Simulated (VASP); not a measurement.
# Si3N4 (Nierite): NMR shieldings, part 2 of 3

Wanted: the shieldings and field gradients at the nuclei of Si3N4 (Nierite). The cell has space group P31c. The start is a cell from a database of measured crystal structures.

VASP 6.6.1, plane waves and PAW; the level of theory is named at each step.

So far. Step 2 (Ground state): The cell has a gap of 4.01 eV on this mesh and a pressure of -5.2 GPa, which holds the misfit of the given cell and coordinates with this functional, and any error of cutoff, mesh and data sets. Forces of up to 4.4 eV/Å remain in these settings, which points to faulty coordinates in the entry.

### 3. Shielding tensors

This step: chemical shifts by linear response (GIPAW), LDA; plane waves and PAW (Si, N) (VASP 6.6.1).

LCHIMAG computes the induced currents by linear response. It needs tightly converged orbitals and a cutoff well above the default; LEFG adds the field gradients at no cost.

INCAR

```
SYSTEM = Si3N4
PREC = Accurate
ENCUT = 520
EDIFF = 1E-08
NELM = 100
ISMEAR = 0
SIGMA = 0.01
LREAL = Auto
ALGO = Fast
GGA = CA
LWAVE = .FALSE.
LCHARG = .FALSE.
LCHIMAG = .TRUE.
LEFG = .TRUE.
DQ = 0.001
ICHIBARE = 1
LNMR_SYM_RED = .TRUE.
```

POSCAR

```
Si3N4
1.0
    7.7650000000      0.0000000000      0.0000000000
   -3.8825000000      6.7246872604      0.0000000000
    0.0000000000      0.0000000000      5.6275000000
Si N
12 16
Direct
    0.8342000000      0.0862000000      0.4832000000
    0.9138000000      0.7480000000      0.4832000000
    0.2520000000      0.1658000000      0.4832000000
    0.0862000000      0.8342000000      0.9832000000
    0.7480000000      0.9138000000      0.9832000000
    0.1658000000      0.2520000000      0.9832000000
    0.4894000000      0.5709000000      0.6904000000
    0.4291000000      0.9185000000      0.6904000000
    0.0815000000      0.5106000000      0.6904000000
    0.5709000000      0.4894000000      0.1904000000
    0.9185000000      0.4291000000      0.1904000000
    0.5106000000      0.0815000000      0.1904000000
    0.6908000000      0.0454000000      0.7300000000
    0.9546000000      0.6454000000      0.7300000000
    0.3546000000      0.3092000000      0.7300000000
    0.0454000000      0.6908000000      0.2300000000
    0.6454000000      0.9546000000      0.2300000000
    0.3092000000      0.3546000000      0.2300000000
    0.6512000000      0.6129000000      0.4780000000
    0.3871000000      0.0383000000      0.4780000000
    0.9617000000      0.3488000000      0.4780000000
    0.6129000000      0.6512000000      0.9780000000
    0.0383000000      0.3871000000      0.9780000000
    0.3488000000      0.9617000000      0.9780000000
    0.6666666667      0.3333333333      0.1340000000
    0.3333333333      0.6666666667      0.6340000000
    0.0000000000      0.0000000000      0.4710000000
    0.0000000000      0.0000000000      0.9710000000
```

KPOINTS

```
Automatic mesh
0
Gamma
3 3 4
0 0 0
```

Potentials, in the order of the species: Si and N (LDA family, release 64).

Run with:

```bash
> mpirun -np 8 vasp_std
```

What it wrote:

```text
[banner, memory and clock lines left out]
running    8 mpi-ranks, on    1 nodes
 distrk:  each k-point on    8 cores,    1 groups
 distr:  one band on    1 cores,    8 groups

 POSCAR found type information on POSCAR SiN
 POSCAR found :  2 types and      28 ions
 [... a notice as in an earlier step ...]

 LDA part: xc-table for (Slater(with rela. corr.)+CA(PZ))
 , standard interpolation
 POSCAR, INCAR and KPOINTS ok, starting setup
 FFT: planning ... GRIDC
 FFT: planning ... GRID_SOFT
 FFT: planning ... GRID
 WAVECAR not read
 entering main loop
       N       E                     dE             d eps       ncg     rms          rms(c)
DAV:   1     0.579286763112E+03    0.57929E+03   -0.63470E+04  1600   0.148E+03
DAV:   2    -0.230921017830E+03   -0.81021E+03   -0.77892E+03  2032   0.291E+02
DAV:   3    -0.281023776128E+03   -0.50103E+02   -0.49734E+02  1920   0.779E+01
DAV:   4    -0.282082619537E+03   -0.10588E+01   -0.10553E+01  2024   0.114E+01
DAV:   5    -0.282106723648E+03   -0.24104E-01   -0.24078E-01  1880   0.173E+00    0.411E+01
RMM:   6    -0.246800141509E+03    0.35307E+02   -0.13120E+02  1647   0.323E+01    0.191E+01
RMM:   7    -0.247447719953E+03   -0.64758E+00   -0.22534E+01  1844   0.127E+01    0.867E+00
RMM:   8    -0.247080807080E+03    0.36691E+00   -0.17595E+00  1868   0.486E+00    0.270E+00
RMM:   9    -0.247096815099E+03   -0.16008E-01   -0.54550E-01  1926   0.248E+00    0.761E-01
RMM:  10    -0.247101489923E+03   -0.46748E-02   -0.25569E-01  2061   0.131E+00    0.487E-01
RMM:  11    -0.247101005555E+03    0.48437E-03   -0.27589E-02  1981   0.526E-01    0.299E-01
RMM:  12    -0.247102824971E+03   -0.18194E-02   -0.15055E-02  1917   0.376E-01    0.202E-01
RMM:  13    -0.247101562083E+03    0.12629E-02   -0.94498E-03  1903   0.290E-01    0.691E-02
RMM:  14    -0.247101648887E+03   -0.86805E-04   -0.13208E-03  2039   0.110E-01    0.653E-02
RMM:  15    -0.247101575718E+03    0.73169E-04   -0.20084E-04  1948   0.456E-02    0.317E-02
RMM:  16    -0.247101570548E+03    0.51692E-05   -0.11318E-04  1919   0.316E-02    0.737E-03
RMM:  17    -0.247101572640E+03   -0.20911E-05   -0.18911E-05  2044   0.140E-02    0.726E-03
RMM:  18    -0.247101571787E+03    0.85285E-06   -0.35713E-06  2037   0.573E-03    0.431E-03
RMM:  19    -0.247101571593E+03    0.19379E-06   -0.78692E-07  1983   0.264E-03    0.328E-03
RMM:  20    -0.247101571500E+03    0.93401E-07   -0.67447E-07  1926   0.235E-03    0.238E-03
RMM:  21    -0.247101571510E+03   -0.10168E-07   -0.15788E-07  2079   0.117E-03    0.523E-04
RMM:  22    -0.247101571513E+03   -0.29831E-08   -0.22954E-08  1385   0.504E-04
ion   1
     0.0000000    -1.0230317    -0.3468857    -1.1815174    -3.3731610     1.0628082
     0.0000353    -1.0230317    -0.3468857    -1.1815174    -3.3731610     1.0628082
     0.0000487    -1.0230317    -0.3468857    -1.1815174    -3.3731610     1.0628082
     0.0000670    -1.0230317    -0.3468857    -1.1815174    -3.3731610     1.0628082
     0.0000923    -1.0230317    -0.3468857    -1.1815174    -3.3731610     1.0628082

     0.0000000    -6.3337425    -5.0295416    -7.3916591   -30.5589707     8.0006865
     0.0000353    -6.3337329    -5.0295330    -7.3916479   -30.5589210     8.0006739
     0.0000487    -6.3337270    -5.0295276    -7.3916410   -30.5588903     8.0006661
     0.0000670    -6.3337172    -5.0295187    -7.3916295   -30.5588391     8.0006531
     0.0000923    -6.3337008    -5.0295039    -7.3916104   -30.5587543     8.0006316

ion   2
     0.0000000    -0.4089030    -2.7478002    -1.1815174     1.9869924    -1.4173755
     0.0000353    -0.4089030    -2.7478002    -1.1815174     1.9869924    -1.4173755
     0.0000487    -0.4089030    -2.7478003    -1.1815174     1.9869924    -1.4173755
     0.0000670    -0.4089030    -2.7478003    -1.1815174     1.9869924    -1.4173755
     0.0000923    -0.4089030    -2.7478003    -1.1815174     1.9869924    -1.4173755

     0.0000000    -3.7619265   -23.9500741    -7.3916591    19.6351962    -9.4855252
     0.0000353    -3.7619204   -23.9500354    -7.3916479    19.6351638    -9.4855106
     0.0000487    -3.7619166   -23.9500115    -7.3916410    19.6351438    -9.4855016
     0.0000670    -3.7619103   -23.9499716    -7.3916295    19.6351105    -9.4854865
     0.0000923    -3.7618998   -23.9499056    -7.3916104    19.6350553    -9.4854616

ion   3
     0.0000000     1.4319347     3.0946860    -1.1815174     1.3861686     0.3545673
     0.0000353     1.4319347     3.0946860    -1.1815174     1.3861686     0.3545673
     0.0000487     1.4319347     3.0946860    -1.1815174     1.3861686     0.3545673
     0.0000670     1.4319347     3.0946860    -1.1815174     1.3861686     0.3545673
     0.0000923     1.4319347     3.0946860    -1.1815174     1.3861686     0.3545673

     0.0000000    10.0956690    28.9796158    -7.3916591    10.9237745     1.4848386
     0.0000353    10.0956533    28.9795684    -7.3916479    10.9237572     1.4848367
     0.0000487    10.0956436    28.9795391    -7.3916410    10.9237465     1.4848354
     0.0000670    10.0956274    28.9794903    -7.3916295    10.9237286     1.4848334
     0.0000923    10.0956006    28.9794095    -7.3916104    10.9236990     1.4848300

ion   4
     0.0000000    -1.4319347    -3.0946860    -1.1815174     1.3861686     0.3545673
     0.0000353    -1.4319347    -3.0946860    -1.1815174     1.3861686     0.3545673
     0.0000487    -1.4319347    -3.0946860    -1.1815174     1.3861686     0.3545673
     0.0000670    -1.4319347    -3.0946860    -1.1815174     1.3861686     0.3545673
     0.0000923    -1.4319347    -3.0946860    -1.1815174     1.3861686     0.3545673

     0.0000000   -10.0956690   -28.9796158    -7.3916591    10.9237745     1.4848386
     0.0000353   -10.0956533   -28.9795684    -7.3916479    10.9237572     1.4848367
     0.0000487   -10.0956436   -28.9795391    -7.3916410    10.9237465     1.4848354
     0.0000670   -10.0956274   -28.9794903    -7.3916295    10.9237286     1.4848334
     0.0000923   -10.0956006   -28.9794095    -7.3916104    10.9236990     1.4848300

ion   5
     0.0000000     1.0230317     0.3468857    -1.1815174    -3.3731610     1.0628082
     0.0000353     1.0230317     0.3468857    -1.1815174    -3.3731610     1.0628082
     0.0000487     1.0230317     0.3468857    -1.1815174    -3.3731610     1.0628082
     0.0000670     1.0230317     0.3468857    -1.1815174    -3.3731610     1.0628082
     0.0000923     1.0230317     0.3468857    -1.1815174    -3.3731610     1.0628082

     0.0000000     6.3337425     5.0295416    -7.3916591   -30.5589707     8.0006865
     0.0000353     6.3337329     5.0295330    -7.3916479   -30.5589210     8.0006739
[...]
RMM:   3    -0.454727236025E+03   -0.13125E+01   -0.17628E+00  4090   0.253E+00
RMM:   4    -0.454815557161E+03   -0.88321E-01   -0.22631E-01  4149   0.684E-01
RMM:   5    -0.454821916121E+03   -0.63590E-02   -0.93700E-03  4095   0.159E-01
RMM:   6    -0.454822450408E+03   -0.53429E-03   -0.14091E-03  4174   0.476E-02
RMM:   7    -0.454822494757E+03   -0.44349E-04   -0.63747E-05  3923   0.115E-02
RMM:   8    -0.454822498561E+03   -0.38033E-05   -0.94085E-06  3359   0.357E-03
RMM:   9    -0.454822498952E+03   -0.39140E-06   -0.60507E-07  2579   0.101E-03
RMM:  10    -0.454822498990E+03   -0.37584E-07   -0.88205E-08  1882   0.410E-04
RMM:  11    -0.454822498994E+03   -0.43032E-08   -0.65878E-09  1557   0.238E-04
BDIR= 3  IDIR= 1  IQ=  0
DAV:   1    -0.166227585005E+03   -0.16623E+03   -0.49120E-09  1616   0.263E-04
DAV:   2    -0.166227585006E+03   -0.14396E-09   -0.14361E-09  1680   0.141E-04
       N       E                     dE             d eps       ncg     rms
RMM:   1    -0.432441270734E+03   -0.43244E+03   -0.84677E+02  3730   0.619E+01
RMM:   2    -0.453414821038E+03   -0.20974E+02   -0.44417E+01  4076   0.129E+01
RMM:   3    -0.454728020829E+03   -0.13132E+01   -0.17700E+00  4091   0.253E+00
RMM:   4    -0.454815593895E+03   -0.87573E-01   -0.22244E-01  4147   0.681E-01
RMM:   5    -0.454821935167E+03   -0.63413E-02   -0.94491E-03  4095   0.159E-01
RMM:   6    -0.454822472170E+03   -0.53700E-03   -0.14163E-03  4174   0.476E-02
RMM:   7    -0.454822516648E+03   -0.44478E-04   -0.64294E-05  3925   0.115E-02
RMM:   8    -0.454822520406E+03   -0.37575E-05   -0.92300E-06  3357   0.355E-03
RMM:   9    -0.454822520794E+03   -0.38871E-06   -0.60461E-07  2577   0.101E-03
RMM:  10    -0.454822520832E+03   -0.37507E-07   -0.88039E-08  1879   0.409E-04
RMM:  11    -0.454822520836E+03   -0.42924E-08   -0.65722E-09  1556   0.238E-04
BDIR= 3  IDIR= 1  IQ=  1
DAV:   1    -0.166229110583E+03   -0.16623E+03   -0.12077E-01  2536   0.102E+00
DAV:   2    -0.166229844343E+03   -0.73376E-03   -0.73376E-03  2792   0.272E-01
DAV:   3    -0.166229857130E+03   -0.12787E-04   -0.12787E-04  2792   0.369E-02
DAV:   4    -0.166229857444E+03   -0.31454E-06   -0.31453E-06  2808   0.561E-03
DAV:   5    -0.166229857454E+03   -0.10134E-07   -0.10223E-07  2448   0.995E-04
DAV:   6    -0.166229857455E+03   -0.36653E-09   -0.42553E-09  1816   0.222E-04
       N       E                     dE             d eps       ncg     rms
RMM:   1    -0.432440624555E+03   -0.43244E+03   -0.84673E+02  3730   0.619E+01
RMM:   2    -0.453411978599E+03   -0.20971E+02   -0.44411E+01  4077   0.129E+01
RMM:   3    -0.454725092356E+03   -0.13131E+01   -0.17697E+00  4091   0.253E+00
RMM:   4    -0.454812678798E+03   -0.87586E-01   -0.22268E-01  4148   0.681E-01
RMM:   5    -0.454818995768E+03   -0.63170E-02   -0.94014E-03  4096   0.159E-01
RMM:   6    -0.454819528633E+03   -0.53287E-03   -0.14016E-03  4173   0.475E-02
RMM:   7    -0.454819572976E+03   -0.44343E-04   -0.64354E-05  3926   0.115E-02
RMM:   8    -0.454819576739E+03   -0.37625E-05   -0.92417E-06  3357   0.355E-03
RMM:   9    -0.454819577128E+03   -0.38896E-06   -0.60453E-07  2577   0.101E-03
RMM:  10    -0.454819577165E+03   -0.37542E-07   -0.88439E-08  1881   0.409E-04
RMM:  11    -0.454819577169E+03   -0.42657E-08   -0.65074E-09  1551   0.238E-04
BDIR= 3  IDIR= 2  IQ= -1
DAV:   1    -0.166221652212E+03   -0.16622E+03   -0.12069E-01  2560   0.102E+00
DAV:   2    -0.166222395460E+03   -0.74325E-03   -0.74324E-03  2792   0.272E-01
DAV:   3    -0.166222408473E+03   -0.13013E-04   -0.13013E-04  2768   0.372E-02
DAV:   4    -0.166222408823E+03   -0.35073E-06   -0.35072E-06  2840   0.591E-03
DAV:   5    -0.166222408834E+03   -0.10081E-07   -0.10203E-07  2408   0.102E-03
DAV:   6    -0.166222408834E+03   -0.65143E-09   -0.41854E-09  1808   0.225E-04
       N       E                     dE             d eps       ncg     rms
RMM:   1    -0.432457515270E+03   -0.43246E+03   -0.84688E+02  3727   0.619E+01
RMM:   2    -0.453402545044E+03   -0.20945E+02   -0.44123E+01  4073   0.129E+01
RMM:   3    -0.454748184424E+03   -0.13456E+01   -0.18423E+00  4093   0.254E+00
RMM:   4    -0.454836420704E+03   -0.88236E-01   -0.21871E-01  4140   0.680E-01
RMM:   5    -0.454843102945E+03   -0.66822E-02   -0.10456E-02  4099   0.163E-01
RMM:   6    -0.454843676305E+03   -0.57336E-03   -0.15068E-03  4169   0.484E-02
RMM:   7    -0.454843722658E+03   -0.46353E-04   -0.66687E-05  3930   0.116E-02
RMM:   8    -0.454843726546E+03   -0.38878E-05   -0.96390E-06  3351   0.360E-03
RMM:   9    -0.454843726942E+03   -0.39566E-06   -0.61266E-07  2579   0.102E-03
RMM:  10    -0.454843726979E+03   -0.37824E-07   -0.88769E-08  1891   0.411E-04
RMM:  11    -0.454843726984E+03   -0.43207E-08   -0.66574E-09  1551   0.238E-04
BDIR= 3  IDIR= 2  IQ=  0
DAV:   1    -0.166227585005E+03   -0.16623E+03   -0.49116E-09  1616   0.263E-04
DAV:   2    -0.166227585006E+03   -0.35394E-09   -0.14517E-09  1680   0.141E-04
       N       E                     dE             d eps       ncg     rms
RMM:   1    -0.432443441176E+03   -0.43244E+03   -0.84679E+02  3727   0.619E+01
RMM:   2    -0.453382214869E+03   -0.20939E+02   -0.44101E+01  4073   0.129E+01
RMM:   3    -0.454726119439E+03   -0.13439E+01   -0.18307E+00  4092   0.254E+00
RMM:   4    -0.454815180270E+03   -0.89061E-01   -0.22256E-01  4141   0.683E-01
RMM:   5    -0.454821898089E+03   -0.67178E-02   -0.10390E-02  4097   0.163E-01
RMM:   6    -0.454822470993E+03   -0.57290E-03   -0.15091E-03  4170   0.485E-02
RMM:   7    -0.454822517301E+03   -0.46308E-04   -0.66529E-05  3928   0.116E-02
RMM:   8    -0.454822521185E+03   -0.38839E-05   -0.96381E-06  3353   0.360E-03
RMM:   9    -0.454822521579E+03   -0.39432E-06   -0.60959E-07  2578   0.101E-03
RMM:  10    -0.454822521617E+03   -0.37589E-07   -0.87978E-08  1891   0.411E-04
RMM:  11    -0.454822521621E+03   -0.43175E-08   -0.66414E-09  1551   0.238E-04
BDIR= 3  IDIR= 2  IQ=  1
DAV:   1    -0.166232005650E+03   -0.16623E+03   -0.12068E-01  2544   0.102E+00
DAV:   2    -0.166232746741E+03   -0.74109E-03   -0.74109E-03  2800   0.272E-01
DAV:   3    -0.166232759370E+03   -0.12629E-04   -0.12629E-04  2752   0.369E-02
DAV:   4    -0.166232759751E+03   -0.38139E-06   -0.38124E-06  2856   0.599E-03
DAV:   5    -0.166232759761E+03   -0.98955E-08   -0.10012E-07  2400   0.102E-03
DAV:   6    -0.166232759762E+03   -0.47868E-09   -0.38574E-09  1792   0.222E-04
       N       E                     dE             d eps       ncg     rms
RMM:   1    -0.432429556348E+03   -0.43243E+03   -0.84668E+02  3727   0.619E+01
RMM:   2    -0.453359025965E+03   -0.20929E+02   -0.44072E+01  4073   0.129E+01
RMM:   3    -0.454702065929E+03   -0.13430E+01   -0.18288E+00  4092   0.254E+00
RMM:   4    -0.454791020793E+03   -0.88955E-01   -0.22223E-01  4141   0.683E-01
RMM:   5    -0.454797727945E+03   -0.67072E-02   -0.10370E-02  4098   0.163E-01
RMM:   6    -0.454798299547E+03   -0.57160E-03   -0.15056E-03  4170   0.485E-02
RMM:   7    -0.454798345742E+03   -0.46196E-04   -0.66385E-05  3929   0.116E-02
RMM:   8    -0.454798349616E+03   -0.38739E-05   -0.96084E-06  3351   0.359E-03
RMM:   9    -0.454798350010E+03   -0.39321E-06   -0.60778E-07  2582   0.101E-03
RMM:  10    -0.454798350047E+03   -0.37453E-07   -0.87648E-08  1889   0.410E-04
RMM:  11    -0.454798350051E+03   -0.43007E-08   -0.66125E-09  1552   0.238E-04
       N       E                     dE             d eps       ncg     rms
RLQ:   1    -0.277940461393E+01   -0.27794E+01   -0.54426E+00  3413   0.479E+00
RLQ:   2    -0.285991292469E+01   -0.80508E-01   -0.17173E-01  3994   0.797E-01
RLQ:   3    -0.286740596254E+01   -0.74930E-02   -0.11254E-02  4121   0.160E-01
RLQ:   4    -0.286774964625E+01   -0.34368E-03   -0.62950E-04  4080   0.380E-02
RLQ:   5    -0.286777492845E+01   -0.25282E-04   -0.56328E-05  3870   0.103E-02
RLQ:   6    -0.286777684969E+01   -0.19212E-05   -0.36210E-06  3237   0.271E-03
RLQ:   7    -0.286777704817E+01   -0.19848E-06   -0.43397E-07  2623   0.864E-04
RLQ:   8    -0.286777706873E+01   -0.20561E-07   -0.40166E-08  1880   0.340E-04
RLQ:   9    -0.286777707101E+01   -0.22748E-08   -0.46304E-09  1529   0.222E-04
```

Wall time 32 min (8 MPI ranks of Intel Xeon Platinum 8259CL at 2.50GHz (Skylake/Cascade Lake), shared host); peak memory 2.9 GiB; 4.2 h of CPU time.

(Continued in part 3 of 3.)

[Lines on the potential files, build, host, timing and source positions are cut from VASP's logs without a mark.]

[Logs are printed without paths, hosts, clocks, repeated set-up lines and the standing remarks that a program may print on its own settings, such as how far it seeks lower states.]

[Hosts, paths, dates, database ids (printed as entryN), source tags and the programs' standing remarks are cut or masked in the printed files.]
